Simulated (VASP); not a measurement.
# Rb2CrBr2Cl2 (I4/mmm) in VASP: single point with LDA

Aim: the single point of Rb2CrBr2Cl2 with LDA.

Program: VASP 6.6.1. These are calculated values, not measurements. Logs are shortened: lines on timing, memory, paths and dates and some standing lists are left out, and cuts for length are marked.

**1. The cell of the first run**

It takes space group I4/mmm (No. 139, tetragonal). Conventional cell: a = 5.082 Å, b = 5.082 Å, c = 17.163 Å, α = 90.00°, β = 90.00°, γ = 90.00°. Within 4.7 Å of Rb (site symmetry 4mm) lie 4 Cl at 3.45 Å and 5 Br at 3.61 to 3.63 Å and 4 Cr at 4.28 Å and 1 Rb at 4.65 Å. Within 3.4 Å of Cr (site symmetry 4/mmm) lie 4 Cl at 2.54 Å and 2 Br at 2.63 Å. Br (site symmetry 4mm) has 1 Cr at 2.63 Å and 5 Rb at 3.61 to 3.63 Å and 4 Cl at 3.66 Å within 3.7 Å. Within 3.7 Å of Cl (site symmetry mmm) lie 2 Cr at 2.54 Å and 4 Rb at 3.45 Å and 4 Cl at 3.59 Å and 4 Br at 3.66 Å.

**2. Single point, LDA, collinear spin, ferromagnetic start**

Contents of INCAR:

```
ALGO = Normal
EDIFF = 1E-7
ENCUT = 520
GGA = CA
ISIF = 2
ISMEAR = -1
ISPIN = 2
KPAR = 4
LASPH = T
LCHARG = F
LMAXMIX = 4
LORBIT = 11
LREAL = F
LWAVE = F
MAGMOM = 0 0 3.5 0 0 0 0
NBANDS = 42
NELECT = 57.9
NELM = 150
PREC = Accurate
SIGMA = 0.02
```

Contents of KPOINTS:

```
k-points
0
Gamma
  8 8 8
```

Contents of POSCAR:

```
Rb2CrBr2Cl2
1.0
   -2.5409450000      2.5409450000      8.5817100000
    2.5409450000     -2.5409450000      8.5817100000
    2.5409450000      2.5409450000     -8.5817100000
Rb Cr Br Cl
2 1 2 2
Direct
    0.6355420000      0.6355420000      0.0000000000
    0.3644580000      0.3644580000      0.0000000000
    0.0000000000      0.0000000000      0.0000000000
    0.8468630000      0.8468630000      0.0000000000
    0.1531370000      0.1531370000      0.0000000000
    0.5000000000      0.0000000000      0.5000000000
    0.0000000000      0.5000000000      0.5000000000
```

Potentials or basis: VASP PAW LDA potentials, release 64 (Rb_sv, Cr_pv, Br, Cl).

Started as:

```bash
$ cat potpaw_LDA.64/Rb_sv/POTCAR potpaw_LDA.64/Cr_pv/POTCAR potpaw_LDA.64/Br/POTCAR potpaw_LDA.64/Cl/POTCAR > POTCAR
$ mpirun -np 4 vasp_std > vasp.out
```

OUTCAR:

```text
EDIFF = 1E-7
   ENCUT = 520
   GGA = CA
   ISIF = 2
   ISMEAR = -1
   ISPIN = 2
   LASPH = T
   LORBIT = 11
   LREAL = F
   NELECT = 57.9
   NELM = 150
   PREC = Accurate

 ion  position               nearest neighbor table
   1  0.636  0.636  0.000-   6 3.45   7 3.45   6 3.45   7 3.45   5 3.61   5 3.61   5 3.61   5 3.61
                             4 3.63   3 4.28   3 4.28   3 4.28   3 4.28   2 4.65   2 5.32   2 5.32
   2  0.364  0.364  0.000-   7 3.45   6 3.45   6 3.45   7 3.45   4 3.61   4 3.61   4 3.61   4 3.61
                             5 3.63   3 4.28   3 4.28   3 4.28   3 4.28   1 4.65   1 5.32   1 5.32
   3  0.000  0.000  0.000-   6 2.54   7 2.54   7 2.54   6 2.54   4 2.63   5 2.63   1 4.28   2 4.28
                             1 4.28   2 4.28   1 4.28   2 4.28   1 4.28   2 4.28
   4  0.847  0.847  0.000-   3 2.63   2 3.61   2 3.61   2 3.61   2 3.61   1 3.63
   5  0.153  0.153  0.000-   3 2.63   1 3.61   1 3.61   1 3.61   1 3.61   2 3.63
   6  0.500  0.000  0.500-   3 2.54   3 2.54   2 3.45   1 3.45   2 3.45   1 3.45
   7  0.000  0.500  0.500-   3 2.54   3 2.54   1 3.45   2 3.45   2 3.45   1 3.45

  LATTYP: Found a body centered tetragonal cell.
 ALAT       =     5.0818900000
 C/A-ratio  =     3.3773694433

  Lattice vectors:

 A1 = (  -2.5409450000,   2.5409450000,   8.5817100000)
 A2 = (   2.5409450000,  -2.5409450000,   8.5817100000)
 A3 = (   2.5409450000,   2.5409450000,  -8.5817100000)

Analysis of symmetry for initial positions (statically):
=====================================================================
 Subroutine PRICEL returns:
 Original cell was already a primitive cell.

 Routine SETGRP: Setting up the symmetry group for a
 body centered tetragonal supercell.

 Subroutine GETGRP returns: Found 16 space group operations
 (whereof 16 operations were pure point group operations)
 out of a pool of 16 trial point group operations.

The static configuration has the point symmetry D_4h.

Analysis of symmetry for dynamics (positions and initial velocities):
=====================================================================
 Subroutine PRICEL returns:
 Original cell was already a primitive cell.

 Routine SETGRP: Setting up the symmetry group for a
 body centered tetragonal supercell.

 Subroutine GETGRP returns: Found 16 space group operations
 (whereof 16 operations were pure point group operations)
 out of a pool of 16 trial point group operations.

The dynamic configuration has the point symmetry D_4h.

Analysis of structural, dynamic, and magnetic symmetry:
=====================================================================
 Subroutine PRICEL returns:
 Original cell was already a primitive cell.

 Routine SETGRP: Setting up the symmetry group for a
 body centered tetragonal supercell.

 Subroutine GETGRP returns: Found 16 space group operations
 (whereof 16 operations were pure point group operations)
 out of a pool of 16 trial point group operations.

The overall configuration has the point symmetry D_4h.

 Subroutine INISYM returns: Found 16 space group operations
 (whereof 16 operations are pure point group operations),
 and found     1 'primitive' translations

----------------------------------------------------------------------------------------

                                     Primitive cell

  volume of cell :     221.6279

  direct lattice vectors                    reciprocal lattice vectors
    -2.540945000  2.540945000  8.581710000     0.000000000  0.196777183  0.058263446
     2.540945000 -2.540945000  8.581710000     0.196777183  0.000000000  0.058263446
     2.540945000  2.540945000 -8.581710000     0.196777183  0.196777183  0.000000000

  length of vectors
     9.303684728  9.303684728  9.303684728     0.205221561  0.205221561  0.278284961

  position of ions in fractional coordinates (direct lattice)
     0.635542000  0.635542000  0.000000000
     0.364458000  0.364458000  0.000000000
     0.000000000  0.000000000  0.000000000
     0.846863000  0.846863000  0.000000000
     0.153137000  0.153137000  0.000000000
     0.500000000  0.000000000  0.500000000
     0.000000000  0.500000000  0.500000000
[... 64 lines left out ...]
   k-points           NKPTS =     59   k-points in BZ     NKDIM =     59   number of bands    NBANDS=     42
   number of dos      NEDOS =    301   number of ions     NIONS =      7
   total plane-waves  NPLWV = 343000
   dimension x,y,z NGX =    70 NGY =   70 NGZ =   70
   dimension x,y,z NGXF=   140 NGYF=  140 NGZF=  140
   ions per type =               2   1   2   2
   NGX,Y,Z   is equivalent  to a cutoff of  12.51, 12.51, 12.51 a.u.
   NGXF,Y,Z  is equivalent  to a cutoff of  25.02, 25.02, 25.02 a.u.
 SYSTEM =  unknown system
   PREC   = accura    normal or accurate (medium, high low for compatibility)
   ISTART =      0    job   : 0-new  1-cont  2-samecut
   ICHARG =      2    charge: 1-file 2-atom 10-const
   ISPIN  =      2    spin polarized calculation?
   LNONCOLLINEAR =      F non collinear calculations
   LSORBIT =      F    spin-orbit coupling
   LASPH  =      T    aspherical Exc in radial PAW
   ENCUT  =  520.0 eV  38.22 Ry    6.18 a.u.  17.30 17.30 17.30*2*pi/ulx,y,z
   NELM   =    150;   NELMIN=  2; NELMDL= -5     # of ELM steps
   EDIFF  = 0.1E-06   stopping-criterion for ELM
   LREAL  =      F    real-space projection
   EDIFFG = 0.1E-05   stopping-criterion for IOM
   NSW    =      0    number of steps for IOM
   IBRION =     -1    ionic relax: 0-MD 1-quasi-New 2-CG
   NFREE  =      0    steps in history (QN), initial steepest desc. (CG)
   ISIF   =      2    stress and relaxation
   ISYM   =      2    0-nonsym 1-usesym 2-fastsym
   POTIM  = 0.5000    time-step for ionic-motion
   TEBEG  =    0.0;   TEEND  =   0.0 temperature during run
   PSTRESS=    0.0 pullay stress
   NELECT =      57.9000    total number of electrons
   NUPDOWN=      -1.0000    fix difference up-down
   EMIN   =  10.00;   EMAX   =-10.00  energy-range for DOS
   EFERMI =   0.00;   METHOD = LEGACY
   ISMEAR =    -1;   SIGMA  =   0.02  broadening in eV -4-tet -1-fermi 0-gaus
   EFERMI_NEDOS =   21; number of points for ismear=-14 and -15
   IALGO  =     38    algorithm
   IMIX   =      4    mixing-type and parameters
     AMIX     =   0.40;   BMIX     =  1.00
     AMIX_MAG =   1.60;   BMIX_MAG =  1.00
  volume/ion in A,a.u.               =      31.66       213.66
  Fermi-wavevector in a.u.,A,eV,Ry     =   1.046549  1.977691 14.901982  1.095265
  Thomas-Fermi vector in A             =   2.181392
   LORBIT       =     11    0 simple, 1 ext, 2 COOP (PROOUT), +10 PAW based schemes
   GGA     = CA    functional components
   LHFCALC =     F    Hartree Fock is set to
   AEXX    =    0.0000 exact exchange contribution
   IVDW    =     0    specifies the selected vdW correction
   LEPSILON=     F    determine dielectric tensor
   LRPA    =     F    only Hartree local field effects (RPA)
 spin polarized calculation
  energy-cutoff  :      520.00
  volume of cell :      221.63
 maximum number of plane-waves:      5995
 NGX is ok and might be reduce to    70
   NGX = 35   NGY = 35   NGZ = 35

 number of electron      57.9000001 magnetization       3.9000348

 Free energy of the ion-electron system (eV)
  ---------------------------------------------------
  ext. energy  EPLUGINS =         0.00000000
  ---------------------------------------------------
  free energy    TOTEN  =       -31.09403947 eV

  energy without entropy =      -31.09027035  energy(sigma->0) =      -31.09215491

 E-fermi :   1.5545     XC(G=0):  -8.3937

 val. band max:        1.5485354441   @ k =  -0.2500   0.1250   0.0000
 cond. band min:       1.5600912508   @ k =   0.2500   0.0000   0.0000
 fundamental gap:      0.0115558067
 Fermi energy:         1.5544581683

 spin component 1

 k-point     1 :       0.0000    0.0000    0.0000
  band No.  band energies     occupation
      1     -42.4920      1.00000
      2     -42.4250      1.00000
      3     -42.4250      1.00000
      4     -25.1142      1.00000
      5     -25.1095      1.00000
      6     -14.3521      1.00000
[... 1021 lines left out ...]
     39       7.4298      0.00000
     40       7.5770      0.00000

 [... further k-points ...]

 spin component 2

 k-point     1 :       0.0000    0.0000    0.0000
  band No.  band energies     occupation
      1     -39.2401      1.00000
      2     -39.0573      1.00000
      3     -39.0573      1.00000
      4     -25.1137      1.00000
      5     -25.1090      1.00000
      6     -14.2905      1.00000
[... 1021 lines left out ...]
     39       7.7396      0.00000
     40       7.7805      0.00000

 [... further k-points ...]

 [bands above 40 left out]

------------------------ aborting loop because EDIFF is reached ----------------------------------------

  FORCE on cell =-STRESS in cart. coord.  units (eV):
  Direction    XX          YY          ZZ          XY          YZ          ZX
  --------------------------------------------------------------------------------------
  -------------------------------------------------------------------------------------
  Total       -5.3349733     -5.3349733     -5.7852043      0.0000000      0.0000000      0.0000000
  in kB      -38.5672327    -38.5672327    -41.8220125      0.0000000      0.0000000      0.0000000
  external PRESSURE =     -39.6521593 kB  Pullay stress =       0.0000000 kB

 VOLUME and BASIS-vectors are now :
 -----------------------------------------------------------------------------
  energy-cutoff  :      520.00
  volume of cell :      221.63
      direct lattice vectors                 reciprocal lattice vectors
    -2.540945000  2.540945000  8.581710000     0.000000000  0.196777183  0.058263446
     2.540945000 -2.540945000  8.581710000     0.196777183  0.000000000  0.058263446
     2.540945000  2.540945000 -8.581710000     0.196777183  0.196777183  0.000000000

 POSITION                                       TOTAL-FORCE (eV/Angst)
 -----------------------------------------------------------------------------------
      0.00000      0.00000     10.90807         0.000000      0.000000     -0.101153
      0.00000      0.00000      6.25535        -0.000000     -0.000000      0.101153
      0.00000      0.00000      0.00000        -0.000000     -0.000000      0.000000
      0.00000      0.00000     14.53507        -0.000000     -0.000000      0.454770
      0.00000      0.00000      2.62835         0.000000      0.000000     -0.454770
      0.00000      2.54094      0.00000        -0.000000     -0.000000     -0.000000
      2.54094      0.00000      0.00000        -0.000000     -0.000000     -0.000000
 -----------------------------------------------------------------------------------
    total drift:                               -0.000000      0.000000     -0.000000

  FREE ENERGIE OF THE ION-ELECTRON SYSTEM (eV)
  ---------------------------------------------------
  free  energy   TOTEN  =       -31.0940394687 eV

  energy  without entropy=      -31.0902703545  energy(sigma->0) =      -31.09215491

 total charge

# of ion       s       p       d       tot
------------------------------------------
    1        1.935   5.334   0.019   7.288
    2        1.935   5.334   0.019   7.288
    3        0.195   6.146   4.077  10.418
    4        1.604   3.248   0.007   4.859
    5        1.604   3.248   0.007   4.859
    6        1.591   3.504   0.000   5.095
    7        1.591   3.504   0.000   5.095
--------------------------------------------------
tot         10.455  30.317   4.128  44.900

 magnetization (x)

# of ion       s       p       d       tot
------------------------------------------
    1        0.000   0.000   0.000   0.000
    2        0.000   0.000   0.000   0.000
    3        0.032   0.019   3.514   3.565
    4        0.000  -0.014   0.003  -0.011
    5        0.000  -0.014   0.003  -0.011
    6        0.005  -0.006   0.000  -0.000
    7        0.005  -0.006   0.000  -0.000
--------------------------------------------------
tot          0.043  -0.020   3.521   3.544
```

Run time: 14 min. Hardware: 4 MPI ranks of Intel Xeon Platinum 8488C (Sapphire Rapids), shared host; peak memory 1.2 GiB.

What came out:

```yaml
Free_energy: -31.0940 eV
Largest_force: 0.455 eV/Å
Net_moment: 3.90 μB per cell
Site_moments: Rb +0.00; Cr +3.56; Br -0.01; Cl -0.00 μB
Valence_electrons_inside_the_program's_atomic_spheres: Rb 7.29; Cr 10.42; Br 4.86; Cl 5.09
```

Forces in eV/Å, atoms in the order of the input:
```
Rb   0.000  0.000 -0.101
Rb   0.000  0.000  0.101
Cr   0.000  0.000  0.000
Br   0.000  0.000  0.455
Br   0.000  0.000 -0.455
Cl   0.000  0.000  0.000
Cl   0.000  0.000  0.000
```

Levels at points of the mesh, in eV from the Fermi level:
Spin up:
```
           k point  band 27  band 28  band 29  band 30  band 31  band 32  band 33  band 34  band 35  band 36
(0.00, 0.00, 0.00)    -2.51    -1.60    -1.22    -1.22    -1.07    -0.59     1.82     3.48     3.86     4.15
(0.50, 0.00, 0.00)    -2.51    -1.20    -0.95    -0.95    -0.85     0.56     3.83     4.00     4.00     5.29
(0.50, 0.50, 0.00)    -2.38    -0.92    -0.89    -0.77     0.43     1.14     3.71     3.84     4.12     4.52
(0.50, 0.50, 0.50)    -2.62    -1.60    -1.16    -1.16    -1.07    -0.52     2.85     3.24     3.40     3.56
```
Spin down:
```csv
k point,band 24,band 25,band 26,band 27,band 28,band 29,band 30,band 31
"(0.00, 0.00, 0.00)",-2.91,-2.59,-2.49,-2.49,1.09,1.37,1.37,1.56
"(0.50, 0.00, 0.00)",-3.02,-2.84,-2.68,-2.48,1.45,1.63,1.83,1.88
"(0.50, 0.50, 0.00)",-2.83,-2.67,-2.59,-2.35,1.88,1.94,2.17,2.42
"(0.50, 0.50, 0.50)",-2.81,-2.81,-2.61,-2.61,1.09,1.44,1.44,1.56
```

Caveat: the cell carries a net charge on a neutralising background, which shifts energy and pressure; the cell is charged against a uniform background, so pressure and absolute levels hang on convention; a cell with one magnetic atom can't hold antiferromagnetic order, which such compounds often take; semilocal functionals often make such compounds metallic where correlation or magnetic order opens a gap, which also shifts bond lengths.
